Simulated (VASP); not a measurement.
# MgB2C2 (Pnnm) in VASP: notebook, part 2 of 2

VASP 6.6.1. Earlier steps stand in the parts before.

## 3. Single point, LDA

Contents of INCAR:

```
SYSTEM = MgB2C2
PREC = Accurate
ENCUT = 520
EDIFF = 1E-6
ISMEAR = -1
SIGMA = 0.01
LREAL = Auto
LASPH = .TRUE.
NELM = 80
ALGO = Normal
ISIF = 2
LWAVE = .FALSE.
LCHARG = .TRUE.
GGA = CA
LELF = .TRUE.
LVHAR = .TRUE.
NBANDS = 48
```

Contents of KPOINTS:

```
Automatic mesh
0
G
  2 2 2
  0 0 0
```

Contents of POSCAR:

```
MgB2C2
1.0
    0.0000000000      7.0641411600      2.7453553700
    4.5839536300      0.0000000000      2.7453553700
    4.5839536300      7.0641411600      0.0000000000
Mg B C
4 8 8
Direct
    0.2500000000      0.2500000000      0.2500000000
    0.7500000000      0.7500000000      0.7500000000
    0.0000000000      0.0000000000      0.0000000000
    0.5000000000      0.5000000000      0.5000000000
    0.1692982022      0.3307017978      0.5583601385
    0.6692982022      0.8307017978      0.0583601385
    0.3307017978      0.1692982022      0.9416398615
    0.8307017978      0.6692982022      0.4416398615
    0.3083601385      0.6916398615      0.9192982022
    0.8083601385      0.1916398615      0.4192982022
    0.1916398615      0.8083601385      0.5807017978
    0.6916398615      0.3083601385      0.0807017978
    0.4693398728      0.0306601272      0.7483349864
    0.9693398728      0.5306601272      0.2483349864
    0.0306601272      0.4693398728      0.7516650136
    0.5306601272      0.9693398728      0.2516650136
    0.4983349864      0.5016650136      0.2193398728
    0.5016650136      0.4983349864      0.7806601272
    0.9983349864      0.0016650136      0.7193398728
    0.0016650136      0.9983349864      0.2806601272
```

Potentials or basis: VASP PAW LDA potentials, release 64 (Mg, B, C).

Started as:

```
> cat potpaw_LDA.64/Mg/POTCAR potpaw_LDA.64/B/POTCAR potpaw_LDA.64/C/POTCAR > POTCAR
> mpirun -np 1 vasp_std > vasp.out
```

OUTCAR:

```text
SYSTEM = MgB2C2
   PREC = Accurate
   ENCUT = 520
   EDIFF = 1E-6
   ISMEAR = -1
   LREAL = Auto
   LASPH = .TRUE.
   NELM = 80
   ISIF = 2
   GGA = CA

 ion  position               nearest neighbor table
   1  0.250  0.250  0.250-  17 2.30  18 2.30  19 2.30  20 2.30  14 2.37  16 2.37   5 2.40   7 2.40
                             9 2.42  11 2.42  10 2.42  12 2.42   2 2.75   2 2.75
   2  0.750  0.750  0.750-  17 2.30  18 2.30  19 2.30  20 2.30  13 2.37  15 2.37   6 2.40   8 2.40
                            10 2.42  12 2.42  11 2.42   9 2.42   1 2.75   1 2.75
   3  0.000  0.000  0.000-  13 2.30  14 2.30  15 2.30  16 2.30  19 2.37  20 2.37   9 2.40  12 2.40
                             6 2.42   7 2.42   5 2.42   8 2.42   4 2.75   4 2.75
   4  0.500  0.500  0.500-  13 2.30  14 2.30  15 2.30  16 2.30  17 2.37  18 2.37  10 2.40  11 2.40
                             5 2.42   8 2.42   7 2.42   6 2.42   3 2.75   3 2.75
   5  0.169  0.331  0.558-  15 1.57  17 1.58  19 1.58   1 2.40   4 2.42   3 2.42
   6  0.669  0.831  0.058-  16 1.57  17 1.58  19 1.58   2 2.40   3 2.42   4 2.42
   7  0.331  0.169  0.942-  13 1.57  18 1.58  20 1.58   1 2.40   3 2.42   4 2.42
   8  0.831  0.669  0.442-  14 1.57  18 1.58  20 1.58   2 2.40   4 2.42   3 2.42
   9  0.308  0.692  0.919-  18 1.57  14 1.58  13 1.58   3 2.40   1 2.42   2 2.42
  10  0.808  0.192  0.419-  20 1.57  14 1.58  13 1.58   4 2.40   2 2.42   1 2.42
[... 8 lines left out ...]
  19  0.998  0.002  0.719-  11 1.57   6 1.58   5 1.58   2 2.30   1 2.30   3 2.37
  20  0.002  0.998  0.281-  10 1.57   8 1.58   7 1.58   2 2.30   1 2.30   3 2.37

  LATTYP: Found a face centered orthorhombic cell.
 ALAT       =     5.4907107400
 B/A-ratio  =     1.6697123003
 C/A-ratio  =     2.5731244986

  Lattice vectors:

 A1 = (   4.5839536300,   7.0641411600,   0.0000000000)
 A2 = (   0.0000000000,   7.0641411600,   2.7453553700)
 A3 = (   4.5839536300,   0.0000000000,   2.7453553700)

Analysis of symmetry for initial positions (statically):
=====================================================================
 Subroutine PRICEL returns following result:

  LATTYP: Found a simple orthorhombic cell.
 ALAT       =     2.7453553700
 B/A-ratio  =     1.6697123003
 C/A-ratio  =     2.5731244986
[... 166 lines left out ...]
   LHFCALC =     F    Hartree Fock is set to
   AEXX    =    0.0000 exact exchange contribution
   IVDW    =     0    specifies the selected vdW correction
   LEPSILON=     F    determine dielectric tensor
   LRPA    =     F    only Hartree local field effects (RPA)
 non-spin polarized calculation
  energy-cutoff  :      520.00
  volume of cell :      177.80
 maximum number of plane-waves:      4822
   NGX = 29   NGY = 19   NGZ = 31

 number of electron      64.0000000 magnetization

 Free energy of the ion-electron system (eV)
  ---------------------------------------------------
  ext. energy  EPLUGINS =         0.00000000
  ---------------------------------------------------
  free energy    TOTEN  =      -151.76798243 eV

  energy without entropy =     -151.76798243  energy(sigma->0) =     -151.76798243

 E-fermi :   5.2002     XC(G=0): -11.1129

 val. band max:        4.9750041649   @ k =   0.0000   0.0000   0.0000
 cond. band min:       6.4027862016   @ k =   0.0000   0.0000   0.0000
 fundamental gap:      1.4277820366
 Fermi energy:         5.2001833026

 k-point     1 :       0.0000    0.0000    0.0000
  band No.  band energies     occupation
      1     -10.1059      2.00000
      2      -9.4318      2.00000
      3      -6.0679      2.00000
      4      -6.0679      2.00000
      5      -6.0041      2.00000
      6      -5.9719      2.00000
[... 224 lines left out ...]
     43      12.7694      0.00000
     44      12.7694      0.00000
 [bands above 44 left out]

------------------------ aborting loop because EDIFF is reached ----------------------------------------

  FORCE on cell =-STRESS in cart. coord.  units (eV):
  Direction    XX          YY          ZZ          XY          YZ          ZX
  --------------------------------------------------------------------------------------
  -------------------------------------------------------------------------------------
  Total       -4.5982005     -0.1249131     -0.1897048     -0.0000000      0.0000000      0.0000000
  in kB      -41.4352860     -1.1256161     -1.7094672     -0.0000000      0.0000000      0.0000000
  external PRESSURE =     -14.7567898 kB  Pullay stress =       0.0000000 kB

 VOLUME and BASIS-vectors are now :
 -----------------------------------------------------------------------------
  energy-cutoff  :      520.00
  volume of cell :      177.80
      direct lattice vectors                 reciprocal lattice vectors
     0.000000000  7.064141160  2.745355370    -0.109076147  0.070780013  0.182125784
     4.583953630  0.000000000  2.745355370     0.109076147 -0.070780013  0.182125784
     4.583953630  7.064141160  0.000000000     0.109076147  0.070780013 -0.182125784

 POSITION                                       TOTAL-FORCE (eV/Angst)
 -----------------------------------------------------------------------------------
      2.29198      3.53207      1.37268        -0.000000      0.000000      0.000000
      6.87593     10.59621      4.11803         0.000000      0.000000     -0.000000
      0.00000      0.00000      0.00000        -0.000000      0.000000      0.000000
      4.58395      7.06414      2.74536        -0.000000      0.000000     -0.000000
      4.07542      5.14028      1.37268        -0.001958     -0.005940      0.000000
      4.07542      5.14028      4.11803        -0.001958     -0.005940      0.000000
[... 12 lines left out ...]
      3.30505     12.13390      2.74536         0.005284     -0.007224      0.000000
      5.86285      1.99438      2.74536        -0.005284      0.007224      0.000000
 -----------------------------------------------------------------------------------
    total drift:                                0.000000      0.000000      0.000000

  FREE ENERGIE OF THE ION-ELECTRON SYSTEM (eV)
  ---------------------------------------------------
  free  energy   TOTEN  =      -151.7679824299 eV

  energy  without entropy=     -151.7679824299  energy(sigma->0) =     -151.76798243
```

OSZICAR:

```text
N       E                     dE             d eps       ncg     rms          rms(c)
DAV:   1     0.178098740495E+03    0.17810E+03   -0.29618E+04   496   0.120E+03
DAV:   2    -0.150772059091E+03   -0.32887E+03   -0.30767E+03   600   0.233E+02
DAV:   3    -0.170305442184E+03   -0.19533E+02   -0.19301E+02   616   0.545E+01
DAV:   4    -0.170688983255E+03   -0.38354E+00   -0.38271E+00   608   0.832E+00
DAV:   5    -0.170698210817E+03   -0.92276E-02   -0.92248E-02   584   0.128E+00    0.197E+01
DAV:   6    -0.154407639811E+03    0.16291E+02   -0.31947E+01   568   0.184E+01    0.861E+00
DAV:   7    -0.152045386278E+03    0.23623E+01   -0.55432E+00   592   0.837E+00    0.427E+00
DAV:   8    -0.151775527959E+03    0.26986E+00   -0.81291E-01   592   0.329E+00    0.834E-01
DAV:   9    -0.151768727104E+03    0.68009E-02   -0.62487E-02   576   0.957E-01    0.303E-01
DAV:  10    -0.151767981163E+03    0.74594E-03   -0.33646E-03   592   0.229E-01    0.860E-02
DAV:  11    -0.151768006307E+03   -0.25144E-04   -0.32258E-04   600   0.720E-02    0.512E-02
DAV:  12    -0.151767981828E+03    0.24479E-04   -0.10697E-04   600   0.359E-02    0.110E-02
DAV:  13    -0.151767982430E+03   -0.60171E-06   -0.44307E-06   560   0.923E-03
   1 F= -.15176798E+03 E0= -.15176798E+03  d E =-.977087E-11
```

Run time: 2.5 min. Hardware: 1 thread of AMD EPYC 7R43 (Zen 3), shared host; peak memory 0.26 GiB.

Results:

```yaml
Free_energy: -151.7680 eV
Pressure: -1.5 GPa
Largest_force: 0.009 eV/Å
Band_gap_on_the_k_mesh: 1.43 eV
```

Forces on the atoms (eV/Å):
```
Mg   0.000  0.000  0.000
Mg   0.000  0.000  0.000
Mg   0.000  0.000  0.000
Mg   0.000  0.000  0.000
B   -0.002 -0.006  0.000
B   -0.002 -0.006  0.000
B    0.002  0.006  0.000
B    0.002  0.006  0.000
B    0.002 -0.006  0.000
B    0.002 -0.006  0.000
B   -0.002  0.006  0.000
B   -0.002  0.006  0.000
C   -0.005 -0.007  0.000
C   -0.005 -0.007  0.000
C    0.005  0.007  0.000
C    0.005  0.007  0.000
C    0.005 -0.007  0.000
C   -0.005  0.007  0.000
C    0.005 -0.007  0.000
C   -0.005  0.007  0.000
```

Stress tensor (GPa, compression positive):
```
-4.14  0.00  0.00
 0.00 -0.11  0.00
 0.00  0.00 -0.17
```

Levels at points of the mesh, in eV from the valence-band top:
| k point | band 28 | band 29 | band 30 | band 31 | band 32 | band 33 | band 34 | band 35 | band 36 | band 37 |
| --- | --- | --- | --- | --- | --- | --- | --- | --- | --- | --- |
| (0.00, 0.00, 0.00) | -1.72 | -1.12 | -0.43 | -0.34 | 0.00 | 1.43 | 1.43 | 1.80 | 2.33 | 2.33 |
| (0.50, 0.00, 0.00) | -2.48 | -1.32 | -1.32 | -1.00 | -1.00 | 2.30 | 2.30 | 3.23 | 3.23 | 4.62 |
| (0.50, 0.50, 0.00) | -2.18 | -2.14 | -2.14 | -0.99 | -0.99 | 2.29 | 2.29 | 3.16 | 3.16 | 4.62 |
| (0.50, 0.00, 0.50) | -1.33 | -0.40 | -0.40 | -0.38 | -0.38 | 1.71 | 1.71 | 2.35 | 2.35 | 3.06 |
| (0.00, 0.50, 0.50) | -2.21 | -2.11 | -2.11 | -1.89 | -1.89 | 1.94 | 1.94 | 2.69 | 2.69 | 3.39 |

Caveat: the k points lie up to 0.70 Å⁻¹ apart.

## 4. Relaxation of the atoms, LDA

Contents of INCAR:

```
SYSTEM = MgB2C2
PREC = Accurate ; ENCUT = 520
EDIFF = 1E-6 ; ISMEAR = -1
SIGMA = 0.01 ; LREAL = Auto
LASPH = .TRUE. ; NELM = 80
ALGO = Normal ; ISIF = 2
LWAVE = .FALSE. ; LCHARG = .FALSE.
IBRION = 2 ; NSW = 100
EDIFFG = -0.01
```

KPOINTS is that of step 3.

Contents of POSCAR:

```
MgB2C2
1.0
    0.0000000000      7.0641411600      2.7453553700
    4.5839536300      0.0000000000      2.7453553700
    4.5839536300      7.0641411600      0.0000000000
Mg B C
4 8 8
Direct
    0.2500000000      0.2500000000      0.2500000000
    0.7500000000      0.7500000000      0.7500000000
    0.0000000000      0.0000000000      0.0000000000
    0.5000000000      0.5000000000      0.5000000000
    0.1720606700      0.3279393300      0.5570873800
    0.6720606700      0.8279393300      0.0570873800
    0.3279393300      0.1720606700      0.9429126200
    0.8279393300      0.6720606700      0.4429126200
    0.3070873800      0.6929126200      0.9220606700
    0.8070873800      0.1929126200      0.4220606700
    0.1929126200      0.8070873800      0.5779393300
    0.6929126200      0.3070873800      0.0779393300
    0.4684836800      0.0315163200      0.7520022500
    0.9684836800      0.5315163200      0.2520022500
    0.0315163200      0.4684836800      0.7479977500
    0.5315163200      0.9684836800      0.2479977500
    0.0020022500      0.9979977500      0.7184836800
    0.5020022500      0.4979977500      0.2184836800
    0.4979977500      0.5020022500      0.7815163200
    0.9979977500      0.0020022500      0.2815163200
```

Started as:

```
> cat potpaw_LDA.64/Mg/POTCAR potpaw_LDA.64/B/POTCAR potpaw_LDA.64/C/POTCAR > POTCAR
> mpirun -np 1 vasp_std > vasp.out
```

Run time: 13 min. Hardware: 1 thread of AMD EPYC 7R43 (Zen 3), shared host; peak memory 0.27 GiB.

The run converged. Its results:

```
Free energy                  : -151.7681 eV
Energy gained by relaxing    : 0.9 meV/atom
Ionic steps                  : 15
Pressure after relaxing      : -1.5 GPa
Largest force after relaxing : 0.008 eV/Å
Band gap on the k mesh       : 1.42 eV
```

Forces in eV/Å, atoms in the order of the input:
```
Mg   0.000  0.000  0.000
Mg   0.000  0.000  0.000
Mg   0.000  0.000  0.000
Mg   0.000  0.000  0.000
B    0.007 -0.001  0.000
B    0.007 -0.001  0.000
B   -0.007  0.001  0.000
B   -0.007  0.001  0.000
B   -0.007 -0.001  0.000
B   -0.007 -0.001  0.000
B    0.007  0.001  0.000
B    0.007  0.001  0.000
C    0.007 -0.004  0.000
C    0.007 -0.004  0.000
C   -0.007  0.004  0.000
C   -0.007  0.004  0.000
C   -0.007 -0.004  0.000
C   -0.007 -0.004  0.000
C    0.007  0.004  0.000
C    0.007  0.004  0.000
```

Stress tensor (GPa, compression positive):
```
-4.25  0.00  0.00
 0.00 -0.17  0.00
 0.00  0.00 -0.17
```

Step by step:
```tsv
step	energy change (eV)	largest force (eV/Å)	pressure (GPa)
1	0.0000	0.1976	-0.67
2	-0.0009	0.2583	-0.93
3	-0.0059	0.1251	-0.82
4	-0.0115	0.0558	-0.99
5	-0.0133	0.0470	-1.20
6	-0.0133	0.0469	-1.17
7	-0.0141	0.0227	-1.22
8	-0.0143	0.0280	-1.26
9	-0.0148	0.0300	-1.28
10	-0.0160	0.0531	-1.37
11	-0.0159	0.1014	-1.56
12	-0.0163	0.0767	-1.47
13	-0.0165	0.0695	-1.47
14	-0.0169	0.0484	-1.49
15	-0.0173	0.0083	-1.53
```

Final structure:
```xyz
20
Lattice="0.0000 7.0641 2.7454 4.5840 0.0000 2.7454 4.5840 7.0641 0.0000" Properties=species:S:1:pos:R:3 pbc="T T T"
Mg    2.2920    3.5321    1.3727
Mg    6.8759   10.5962    4.1180
Mg    0.0000    0.0000    0.0000
Mg    4.5840    7.0641    2.7454
B     4.0774    5.1396    1.3727
B     4.0774    5.1396    4.1180
B     5.0905    8.9887    1.3727
B     5.0905    8.9887    4.1180
B     7.3825    8.6717    2.7454
B     2.7985    8.6717    2.7454
B     6.3694    5.4566    2.7454
B     1.7854    5.4566    2.7454
C     3.5686    8.6012    1.3727
C     3.5686    8.6012    4.1180
C     5.5993    5.5271    1.3727
C     5.5993    5.5271    4.1180
C     3.3073   12.1332    2.7454
C     3.3073    5.0691    2.7454
C     5.8606    9.0592    2.7454
C     5.8606    1.9950    2.7454
```

Levels at points of the mesh, in eV from the valence-band top:
| k point | band 29 | band 30 | band 31 | band 32 | band 33 | band 34 | band 35 | band 36 |
| --- | --- | --- | --- | --- | --- | --- | --- | --- |
| (0.00, 0.00, 0.00) | -1.12 | -0.43 | -0.35 | 0.00 | 1.42 | 1.42 | 1.80 | 2.33 |
| (0.50, 0.00, 0.00) | -1.32 | -1.32 | -1.00 | -1.00 | 2.29 | 2.29 | 3.22 | 3.22 |
| (0.50, 0.50, 0.00) | -2.14 | -2.14 | -0.99 | -0.99 | 2.29 | 2.29 | 3.15 | 3.15 |
| (0.50, 0.00, 0.50) | -0.40 | -0.40 | -0.39 | -0.39 | 1.71 | 1.71 | 2.36 | 2.36 |
| (0.00, 0.50, 0.50) | -2.11 | -2.11 | -1.90 | -1.90 | 1.93 | 1.93 | 2.68 | 2.68 |

Caveat: the k points lie up to 0.70 Å⁻¹ apart. A k mesh can miss the band edges.
